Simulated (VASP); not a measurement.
# ZnSe (Stilleite) in VASP: further runs, part 2 of 2

VASP 6.6.1.

### Step 4. Single point, PBEsol

The input, INCAR:

```
PREC = Accurate
ENCUT = 520
EDIFF = 1E-6
ISMEAR = 0
SIGMA = 0.01
LREAL = F
LASPH = T
NELM = 60
ALGO = Normal
ISIF = 2
LWAVE = F
LCHARG = F
GGA = PS
NBANDS = 16
```

The input, KPOINTS:

```
regular mesh
0
Gamma
  5 5 5
```

The input, POSCAR:

```
ZnSe
1.0
    0.0000000000      2.8338000000      2.8338000000
    2.8338000000      0.0000000000      2.8338000000
    2.8338000000      2.8338000000      0.0000000000
Zn Se
1 1
Direct
   -0.0176441527     -0.0176441527      0.0176441527
    0.2500000000      0.2500000000      0.2500000000
```

Potentials or basis: VASP PAW PBE potentials, release 64 (Zn, Se).

Launch:

```sh
> cat potpaw_PBE.64/Zn/POTCAR potpaw_PBE.64/Se/POTCAR > POTCAR
> mpirun -np 1 vasp_std > vasp.out
```

OUTCAR:

```text
PREC = Accurate
   ENCUT = 520
   EDIFF = 1E-6
   ISMEAR = 0
   LREAL = F
   LASPH = T
   NELM = 60
   ISIF = 2
   GGA = PS

 ion  position               nearest neighbor table
   1  0.982  0.982  0.018-   2 2.40   2 2.40   2 2.51   2 2.51
   2  0.250  0.250  0.250-   1 2.40   1 2.40   1 2.51   1 2.51

  LATTYP: Found a face centered cubic cell.
 ALAT       =     5.6676000000

  Lattice vectors:

 A1 = (   0.0000000000,   2.8338000000,   2.8338000000)
 A2 = (   2.8338000000,   0.0000000000,   2.8338000000)
 A3 = (   2.8338000000,   2.8338000000,   0.0000000000)

Analysis of symmetry for initial positions (statically):
=====================================================================
 Subroutine PRICEL returns:
 Original cell was already a primitive cell.

 Routine SETGRP: Setting up the symmetry group for a
 face centered cubic supercell.

 Subroutine GETGRP returns: Found  4 space group operations
 (whereof  4 operations were pure point group operations)
 out of a pool of 48 trial point group operations.

The static configuration has the point symmetry C_2v.

Analysis of symmetry for dynamics (positions and initial velocities):
=====================================================================
 Subroutine PRICEL returns:
 Original cell was already a primitive cell.

 Routine SETGRP: Setting up the symmetry group for a
 face centered cubic supercell.

 Subroutine GETGRP returns: Found  4 space group operations
 (whereof  4 operations were pure point group operations)
 out of a pool of 48 trial point group operations.

The dynamic configuration has the point symmetry C_2v.

 Subroutine INISYM returns: Found  4 space group operations
 (whereof  4 operations are pure point group operations),
 and found     1 'primitive' translations

[... 106 lines left out ...]
   NUPDOWN=      -1.0000    fix difference up-down
   EMIN   =  10.00;   EMAX   =-10.00  energy-range for DOS
   EFERMI =   0.00;   METHOD = LEGACY
   ISMEAR =     0;   SIGMA  =   0.01  broadening in eV -4-tet -1-fermi 0-gaus
   EFERMI_NEDOS =   21; number of points for ismear=-14 and -15
   IALGO  =     38    algorithm
   IMIX   =      4    mixing-type and parameters
     AMIX     =   0.40;   BMIX     =  1.00
     AMIX_MAG =   1.60;   BMIX_MAG =  1.00
  volume/ion in A,a.u.               =      22.76       153.57
  Fermi-wavevector in a.u.,A,eV,Ry     =   1.201673  2.270834 19.647073  1.444019
  Thomas-Fermi vector in A             =   2.337476
   LORBIT       =      0    0 simple, 1 ext, 2 COOP (PROOUT), +10 PAW based schemes
   GGA     = PS    functional components
   LHFCALC =     F    Hartree Fock is set to
   AEXX    =    0.0000 exact exchange contribution
   IVDW    =     0    specifies the selected vdW correction
   LEPSILON=     F    determine dielectric tensor
   LRPA    =     F    only Hartree local field effects (RPA)
 non-spin polarized calculation
 Gauss-broadening in eV      SIGMA  =   0.01
  energy-cutoff  :      520.00
  volume of cell :       45.51
 maximum number of plane-waves:      1244
 NGX is ok and might be reduce to    30
   NGX = 15   NGY = 15   NGZ = 15

 number of electron      18.0000011 magnetization

 Free energy of the ion-electron system (eV)
  ---------------------------------------------------
  ext. energy  EPLUGINS =         0.00000000
  ---------------------------------------------------
  free energy    TOTEN  =        -6.72458268 eV

  energy without entropy =       -6.72458268  energy(sigma->0) =       -6.72458268

 E-fermi :   1.7162     XC(G=0):  -9.5215

 val. band max:        1.5965262088   @ k =   0.0000   0.0000   0.0000
 cond. band min:       2.6708942583   @ k =   0.0000   0.0000   0.0000
 fundamental gap:      1.0743680495
 Fermi energy:         1.7162223828

 k-point     1 :       0.0000    0.0000    0.0000
  band No.  band energies     occupation
      1     -11.7939      2.00000
      2      -5.1399      2.00000
      3      -5.0840      2.00000
      4      -5.0277      2.00000
      5      -4.7139      2.00000
      6      -4.7108      2.00000
[... 433 lines left out ...]
      3      -4.9406      2.00000
      4      -4.7732      2.00000
      5      -4.7058      2.00000
      6      -4.5130      2.00000
[... 8 lines left out ...]
     15      13.9943      0.00000
     16      16.5261      0.00000

 [... further k-points ...]
[... 5 lines left out ...]
  --------------------------------------------------------------------------------------
  -------------------------------------------------------------------------------------
  Total       -0.1240541     -0.1240541     -0.1947737     -0.5217353      0.0000000      0.0000000
  in kB       -4.3670081     -4.3670081     -6.8565135    -18.3663652      0.0000000      0.0000000
  external PRESSURE =      -5.1968432 kB  Pullay stress =       0.0000000 kB

 VOLUME and BASIS-vectors are now :
 -----------------------------------------------------------------------------
  energy-cutoff  :      520.00
  volume of cell :       45.51
      direct lattice vectors                 reciprocal lattice vectors
     0.000000000  2.833800000  2.833800000    -0.176441527  0.176441527  0.176441527
     2.833800000  0.000000000  2.833800000     0.176441527 -0.176441527  0.176441527
     2.833800000  2.833800000  0.000000000     0.176441527  0.176441527 -0.176441527

 POSITION                                       TOTAL-FORCE (eV/Angst)
 -----------------------------------------------------------------------------------
      2.83380      2.83380      5.56760         0.000000      0.000000      0.544267
      1.41690      1.41690      1.41690         0.000000      0.000000     -0.544267
 -----------------------------------------------------------------------------------
    total drift:                                0.000001      0.000001      0.000754

  FREE ENERGIE OF THE ION-ELECTRON SYSTEM (eV)
  ---------------------------------------------------
  free  energy   TOTEN  =        -6.7245826751 eV

  energy  without entropy=       -6.7245826751  energy(sigma->0) =       -6.72458268
```

OSZICAR:

```text
N       E                     dE             d eps       ncg     rms          rms(c)
DAV:   1     0.875137542903E+02    0.87514E+02   -0.87361E+03   864   0.130E+03
DAV:   2    -0.137382520047E+01   -0.88888E+02   -0.83331E+02   952   0.254E+02
DAV:   3    -0.699338475463E+01   -0.56196E+01   -0.55989E+01  1032   0.622E+01
DAV:   4    -0.703884498484E+01   -0.45460E-01   -0.45456E-01  1032   0.591E+00
DAV:   5    -0.703905277094E+01   -0.20779E-03   -0.20778E-03  1120   0.374E-01    0.471E+00
DAV:   6    -0.674776129369E+01    0.29129E+00   -0.63683E-01  1168   0.273E+01    0.367E+00
DAV:   7    -0.672733317467E+01    0.20428E-01   -0.16694E-01  1040   0.381E+00    0.159E+00
DAV:   8    -0.672471544991E+01    0.26177E-02   -0.41930E-03  1136   0.693E-01    0.430E-01
DAV:   9    -0.672453176884E+01    0.18368E-03   -0.90359E-04  1056   0.298E-01    0.662E-02
DAV:  10    -0.672459437911E+01   -0.62610E-04   -0.20846E-04  1072   0.178E-01    0.220E-02
DAV:  11    -0.672458226646E+01    0.12113E-04   -0.38103E-05  1136   0.891E-02    0.410E-03
DAV:  12    -0.672458267507E+01   -0.40861E-06   -0.60075E-06  1104   0.163E-02
   1 F= -.67245827E+01 E0= -.67245827E+01  d E =-.270638E-66
```

stdout:

```text
POSCAR found type information on POSCAR ZnSe
 POSCAR found :  2 types and       2 ions
 scaLAPACK will be used
 -----------------------------------------------------------------------------
|                                                                             |
|                                                                             |
|     You enforced a specific xc type in the INCAR file but a different       |
|     I HOPE YOU KNOW WHAT YOU ARE DOING!                                     |
|                                                                             |
 -----------------------------------------------------------------------------

 LDA part: xc-table for (Slater+PW92), standard interpolation
 POSCAR, INCAR and KPOINTS ok, starting setup
 FFT: planning ... GRIDC
 FFT: planning ... GRID_SOFT
 FFT: planning ... GRID
 WAVECAR not read
 entering main loop
```

It took 18 s on 1 thread of Intel Xeon 6975P-C, shared host; peak memory 0.17 GiB.

What came out:

```
Free energy            : -6.7246 eV
Pressure               : -0.5 GPa
Largest force          : 0.544 eV/Å
Band gap on the k mesh : 1.07 eV, direct
```

Forces on the atoms (eV/Å):
```
Zn   0.000  0.000  0.544
Se   0.000  0.000 -0.544
```

Caveat: the PAW data sets were made with another functional, which shifts forces and pressure a little.

### Step 5. Against experiment

Step 2. Against the measured gap of ZnSe, 2.695 eV (an exciton energy, a little under the gap; 300 K; “Alloy Disordering Effects on the Thermal Conductivity and Energy Gap Temperature Dependence of Cd1−xZnxSe Ternary Crystals Grown by the Bridgman Method”, 2023, pmc:10253836), the calculated 1.17 eV is off by -1.53 eV. So large a miss can be the level of theory's own, or it may mean another phase, state or a wrong row. Spin-orbit coupling on Se is left out. The value is that of PBEsol, without temperature or zero-point motion. Semilocal functionals fall short of measured gaps as a rule.
